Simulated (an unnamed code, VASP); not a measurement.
# Cross-check of BeFe3 between VASP and the unnamed code, part 2 of 2

Wanted: the spread between two codes on one cell, functional and k mesh. The cell is taken from a series of runs on this material, whose earlier steps may have relaxed, scaled, displaced or heated it; both programs get it as it stands.

VASP 6.6.1 and the unnamed code.

So far. Step 2 (VASP: single point, PBEsol): The run ends at a pressure of -12.60 GPa, with forces up to 0.44 eV/Å.

In doubt: warnings of the run leave room for a lower electronic state, so energies may not be the lowest and differences between runs may mislead.

## 3. The unnamed code: single point, PBEsol

Level of this step: the unnamed code beside VASP: Kohn-Sham DFT, plane waves, PBEsol (unnamed code).

The unnamed code runs on its default PAW (the set named soft_2) files.

The same cell, functional, mesh and smearing now go to the unnamed code, which takes its cutoff from its data sets.

input.yaml reads:

```yaml
crystal:
  lattice:
    - [1.54401558, -1.88175338, 0.0]
    - [1.54401558, 1.88175338, 0.0]
    - [0.0, 0.0, 7.35930117]
  atoms:
    - { symbol: Be, position: [0.0, 0.0, 0.5] }
    - { symbol: Fe, position: [0.5, 0.5, 0.27139916], spin: 2.8 }
    - { symbol: Fe, position: [0.0, 0.0, 0.0], spin: -2.8 }
    - { symbol: Fe, position: [0.5, 0.5, 0.72860084], spin: 2.8 }
magnetization:
  spin_polarized: true
kpoints:
  mp_grid: { grid: [7, 7, 3] }
scf:
  occupations: { method: fermi_dirac, width: 0.1 }
  max_iter: 120
hamiltonian:
  xc: pbesol
output:
  eigenstates:
    nscf_kmesh: { grid: [11, 11, 4] }
    top_band: c75
    exchange_couplings: { magnetic: [{ species: Fe }], moments: rigid }
```

Command:

```console
> dft run input.yaml --threads 2 --pin off --max-ram 5120MiB --backend cpu --events-out ev --progress --plain --runs-dir out
```

Numbers of over 12 decimals in the logs are rounded to 6 here.

Output:

```text
Engine: dft, aarch64-unknown-linux-gnu
Pseudopotentials: kind: paw
Pseudopotential: Be, paw, valence charge 2, recommended cutoff 420 eV (normal), Be.paw
Pseudopotential: Fe, paw, valence charge 16, recommended cutoff 420 eV (normal), Fe.paw
Functional definition: PBEsol
  exchange = pbesol_x
  correlation = pbesol_c
Crystal: 4 atoms, lattice volume = 42.764 Å³
Basis set: ecut = 420 eV, 823 PW (Γ)
Bands: 36, of which v1, the nominal top of the filled ones, is band 25 counted from 1 (24 counted from 0)
Symmetry: 8 space group operations
Space group: Cmmm (ITA 65), of the structure as read, at distance tolerance 3.5e-5 Å
Magnetic group: BNS 65.481 (UNI 579), of the structure as read, at distance tolerance 3.5e-5 Å
k-points: 32 of 147
Non-local potential: Be, projectors of the file, l = 0: 2, l = 1: 2, l = 2: 1
Non-local potential: Fe, projectors of the file, l = 0: 3, l = 1: 2, l = 2: 3, l = 3: 1
PAW form: soft (Blöchl's): semilocal exchange-correlation on the pseudo side does not see the compensation charge
PAW frozen core: Be, regenerated for the run's functional, and the local potential with it (the file was generated under x = pbe(κ = 0.804, μ = 0.219515), c = pbe(β = 0.066725))
PAW frozen core: Fe, regenerated for the run's functional, and the local potential with it (the file was generated under x = pbe(κ = 0.804, μ = 0.219515), c = pbe(β = 0.066725))
PAW one-centre angular grid: Be, 110 points (default); XC on 64 Gauss nodes
PAW one-centre angular grid: Fe, 590 points (default); XC on 64 Gauss nodes
Initial density: superposition of atomic densities (chi_scale 0.1, normalization cell)
Starting moments: Σ|m| = 8.4 μB on 3 of 4 sites
Initial wavefunctions: pseudopotential atomic-orbital guess
Functional: x = pbesol(κ = 0.804, μ = 0.123457), c = pbesol(β = 0.046)
SCF iter   1: F=—  HF=-13438.179866 eV  |F-HF|=—  |Δ(HF+E_count)|=         —  Δρ=1.11e-1 (↑1.11e-1 ↓8.76e-2)  dr2=7.54e0  dr2_m=1.74e0  M=1.984 μB ∫|m|=6.145 μB  β_m=0.30  ethr=3.10e-3  ⟨swp⟩=5.4  Hψ=8832  notcnv=0  defer=10
Mixer restart at iter 1: flushing history
preconditioner: auto → Kerker (q_TF=auto, 2.800 Å⁻¹)  [metal: Δε(μ)=0.002 eV  Ē_g=7.865 eV  σ=0.100 eV  W_gap=0.01  n_scr=18 (ndim 8)  ℏωp=29.0 eV  f_vac=0.000  D(μ)=2.97/eV (n_scr^D=34)]
spin=Collinear: Kerker preconditioning applied to the charge; magnetization (m = ρ↑ − ρ↓) channel mixes plain (no charge-response kernel on spin).
SCF iter   2: F=—  HF=-13435.461063 eV  |F-HF|=—  |Δ(HF+E_count)|=    2.72e0  Δρ=3.82e-2 (↑3.82e-2 ↓3.44e-2)  dr2=7.75e-1  dr2_m=3.37e-1  M=2.075 μB ∫|m|=6.564 μB  β_m=0.37  ethr=3.10e-3  ⟨swp⟩=2.8  Hψ=4279  notcnv=0  defer=104
SCF iter   3: F=—  HF=-13435.861222 eV  |F-HF|=—  |Δ(HF+E_count)|=   4.00e-1  Δρ=1.68e-2 (↑1.37e-2 ↓1.68e-2)  dr2=3.65e-2  dr2_m=7.49e-2  M=2.045 μB ∫|m|=6.591 μB  β_m=0.62  ethr=1.55e-3  ⟨swp⟩=2.0  Hψ=2989  notcnv=0  defer=103
SCF iter   4: F=—  HF=-13436.700272 eV  |F-HF|=—  |Δ(HF+E_count)|=   8.39e-1  Δρ=1.07e-2 (↑8.56e-3 ↓1.07e-2)  dr2=1.22e-1  dr2_m=2.06e-2  M=1.955 μB ∫|m|=6.373 μB  β_m=0.81  ethr=7.30e-5  ⟨swp⟩=2.9  Hψ=4539  notcnv=0  defer=103
SCF iter   5: F=—  HF=-13436.758853 eV  |F-HF|=—  |Δ(HF+E_count)|=   5.86e-2  Δρ=6.53e-3 (↑6.53e-3 ↓4.89e-3)  dr2=2.10e-2  dr2_m=4.64e-3  M=1.907 μB ∫|m|=6.186 μB  β_m=0.90  ethr=7.30e-5  ⟨swp⟩=2.0  Hψ=4398  notcnv=0  defer=111
SCF iter   6: F=—  HF=-13436.753045 eV  |F-HF|=—  |Δ(HF+E_count)|=   5.81e-3  Δρ=2.87e-3 (↑2.87e-3 ↓8.64e-4)  dr2=3.17e-3  dr2_m=6.83e-4  M=1.897 μB ∫|m|=6.205 μB  β_m=0.95  ethr=4.21e-5  ⟨swp⟩=2.0  Hψ=2871  notcnv=0  defer=111
SCF iter   7: F=—  HF=-13436.752301 eV  |F-HF|=—  |Δ(HF+E_count)|=   7.44e-4  Δρ=1.72e-3 (↑1.21e-3 ↓1.72e-3)  dr2=2.89e-3  dr2_m=3.66e-5  M=1.893 μB ∫|m|=6.213 μB  β_m=0.70  ethr=6.34e-6  ⟨swp⟩=2.0  Hψ=3871  notcnv=0  defer=111
SCF iter   8: F=—  HF=-13436.752014 eV  |F-HF|=—  |Δ(HF+E_count)|=   2.86e-4  Δρ=3.72e-4 (↑3.63e-4 ↓3.72e-4)  dr2=9.66e-5  dr2_m=3.16e-5  M=1.888 μB ∫|m|=6.212 μB  β_m=0.85  ethr=5.79e-6  ⟨swp⟩=2.2  Hψ=3012  notcnv=0  defer=112
SCF iter   9: F=—  HF=-13436.752014 eV  |F-HF|=—  |Δ(HF+E_count)|=   6.75e-7  Δρ=2.75e-4 (↑2.58e-4 ↓2.75e-4)  dr2=1.06e-4  dr2_m=3.13e-7  M=1.882 μB ∫|m|=6.210 μB  β_m=0.84  ethr=1.93e-7  ⟨swp⟩=2.1  Hψ=3340  notcnv=0  defer=111
SCF iter  10: F=—  HF=-13436.752011 eV  |F-HF|=—  |Δ(HF+E_count)|=   2.72e-6  Δρ=7.22e-5 (↑7.22e-5 ↓6.07e-5)  dr2=5.74e-6  dr2_m=2.95e-7  M=1.883 μB ∫|m|=6.213 μB  β_m=0.92  ethr=1.93e-7  ⟨swp⟩=2.0  Hψ=2908  notcnv=0  defer=112
SCF iter  11: F=—  HF=-13436.752012 eV  |F-HF|=—  |Δ(HF+E_count)|=   1.17e-6  Δρ=4.51e-5 (↑4.51e-5 ↓3.85e-5)  dr2=2.99e-6  dr2_m=2.58e-8  M=1.884 μB ∫|m|=6.213 μB  β_m=0.90  ethr=1.15e-8  ⟨swp⟩=1.0  Hψ=2308  notcnv=0  defer=112
SCF iter  12: F=—  HF=-13436.752012 eV  |F-HF|=—  |Δ(HF+E_count)|=   8.04e-8  Δρ=7.30e-6 (↑7.30e-6 ↓6.97e-6)  dr2=1.19e-7  dr2_m=1.21e-9  M=1.884 μB ∫|m|=6.213 μB  β_m=0.86  ethr=5.98e-9  ⟨swp⟩=2.1  Hψ=2775  notcnv=0  defer=112
SCF iter  13: F=—  HF=-13436.752012 eV  |F-HF|=—  |Δ(HF+E_count)|=   3.73e-9  Δρ=1.89e-6 (↑1.89e-6 ↓1.36e-6)  dr2=4.16e-9  dr2_m=1.11e-10  M=1.884 μB ∫|m|=6.213 μB  β_m=0.93  ethr=2.38e-10  ⟨swp⟩=2.0  Hψ=2653  notcnv=0  defer=112
SCF iter  14: F=-13436.752012 eV  HF=-13436.752012 eV  |F-HF|=1.39e-9  |Δ(HF+E_count)|=  3.13e-10  Δρ=8.78e-7 (↑8.78e-7 ↓7.70e-7)  dr2=1.41e-9  dr2_m=1.15e-11  M=1.884 μB ∫|m|=6.213 μB  ethr=8.33e-12  ⟨swp⟩=5.8  Hψ=7246  notcnv=0
SCF 1 converged in 14 iterations: F = -13436.752012 eV  dr2 = 1.41e-9
  greatest PAW one-centre occupation: 1.001 electrons in one spin orbital (limit 2), on the Fe atom at site 3 (counted from 0), in its partial waves of l = 1
WARN: an SCF from ferromagnetic starting moments (0.00, 2.80, 2.80, 2.80 Bohr magnetons, atom by atom) was not made, by what the run has read of turns of its moments that order reads lower: the deck asks for what bars it, or types moments that do (magnetization.spin_polarized, in the input reference, names some of the keys), or the run goes by scf.lower_state_search: light, the default, which as a rule tries one only behind a close that has lost an order of both signs, or on which an open d or half-filled 4f shell of a PAW file has lost a moment that was set nearer to Hund's than to what is left; [rest of the remark cut]
NSCF: frozen V_eff on 108 k-points
Exchange couplings: 0 of 2 parts done
Exchange couplings: 1 of 2 parts done
SCF converged after 14 iterations
Magnetization: 1.8840 μB (25.9420 up, 24.0580 down)
Absolute magnetization: 6.2127 μB (∫|ρ↑−ρ↓|, with the PAW one-centre terms)
Spin contamination: 1.8160 ħ² per cell (⟨S²⟩ above its minimum at these occupations)
Per-site moments (μB) at R_I (Å): [(-0.071798, 0.941934), (1.934140, 0.941934), (-1.958815, 1.004078), (1.934140, 0.941934)]
Free energy (F): -13436.752012 eV
Harris-Foulkes:  -13436.752012 eV  (|F-HF|=1.39e-9)
Internal energy: -13436.617759 eV  (E = F + TS)
E sigma→0 (E₀):  -13436.684886 eV
Entropy (-TS):   -0.134253 eV (-33.563 meV/atom)
Fermi energy:    16.097388 eV
--- Per-component energies (eV) ---
  E_band       = -735.987617
  E_kinetic    = 1071.975596
  E_local      = -7786.842309  (includes V_loc(G=0)·N_el)
  E_nonlocal   = 660.862651
  E_hartree    = 3341.763308
  E_xc         = -370.885148
  E_vxc        = -474.987677  (∫ρ·V_xc dr)
  E_paw        = -4059.848598  (= ΣΔE_a)
  E_vpaw       = -890.525082  (= ΣTr[D̂ρ^β])
  E_aug_tail   = 0.002523  (compensation charges beyond the density's cutoff)
  E_ewald      = -6294.192918
  E_core_change = 0.547136  (= ΣΔE_core)
  E_smearing   = -0.134253  (= −TS)
  E_closure    = -0.000000  (closes the sum)
  Σ components = -13436.752012   (vs F -13436.752012, Δ=0.00e0)
--- Band table (eV; the first three rows and the last of 64) ---
  k-point 0 ↑: bands = [... 21 lower, 14.6972, 14.8879, 14.9360, 14.9765, 15.1710, 15.3446, 16.6965, 17.1109, ... 7 higher]
  k-point 1 ↑: bands = [... 21 lower, 14.8298, 14.8560, 14.9106, 15.0037, 15.1745, 15.3193, 15.8161, 17.0784, ... 7 higher]
  k-point 2 ↑: bands = [... 21 lower, 14.3693, 14.8535, 14.9076, 15.0150, 15.0234, 15.6708, 16.1858, 17.1923, ... 7 higher]
  k-point 31 ↓: bands = [... 21 lower, 15.7842, 16.0284, 16.3042, 16.9048, 17.3187, 17.8984, 17.9414, 18.7021, ... 7 higher]
```

Run time: 41 s. Hardware: 2 threads of Arm Neoverse V2, shared host; peak memory 0.72 GiB.

## 4. Differences

Known differences besides the potentials themselves: the data sets hold 50 valence electrons in the unnamed code (on its default PAW (the set named soft_2) files) and 26 in VASP; the cutoff is 420 eV in the unnamed code and 520 eV in VASP; the unnamed code makes its cores anew for this functional, VASP keeps those of its PBE data sets; site moments are counted in spheres of each program's own size. Total energies have different zeros and are not compared.

Compared:

```tsv
quantity	unnamed code	VASP	difference
total moment (μB)	1.88	1.86	+0.02
moment on Fe3 (μB)	-1.96	-2.02	+0.06
moment on Fe2 (μB)	1.93	1.99	-0.05
moment on Fe4 (μB)	1.93	1.99	-0.05
moment on Be1 (μB)	-0.07	-0.08	+0.01
```

## 5. Summary of results

```
difference in total moment (single point, PBEsol) : 0.021 μB
```

The difference in total moment is 0.021 μB (single point, PBEsol). The data sets hold unlike numbers of valence electrons (50 in the unnamed code and 26 in VASP), so part of the differences may come from the potentials. How closely two codes agree says nothing of how well the functional describes the real material.

[Lines on the potential files, build, host, timing and source positions are cut from VASP's logs without a mark.]

[Logs are printed without paths, hosts, clocks, repeated set-up lines and the standing remarks that a program may print on its own settings, such as how far it seeks lower states.]

[Hosts, paths, dates, database ids (printed as entryN), source tags and the programs' standing remarks are cut or masked in the printed files.]

[VASP runs that did not converge can be left out without a line of their own.]
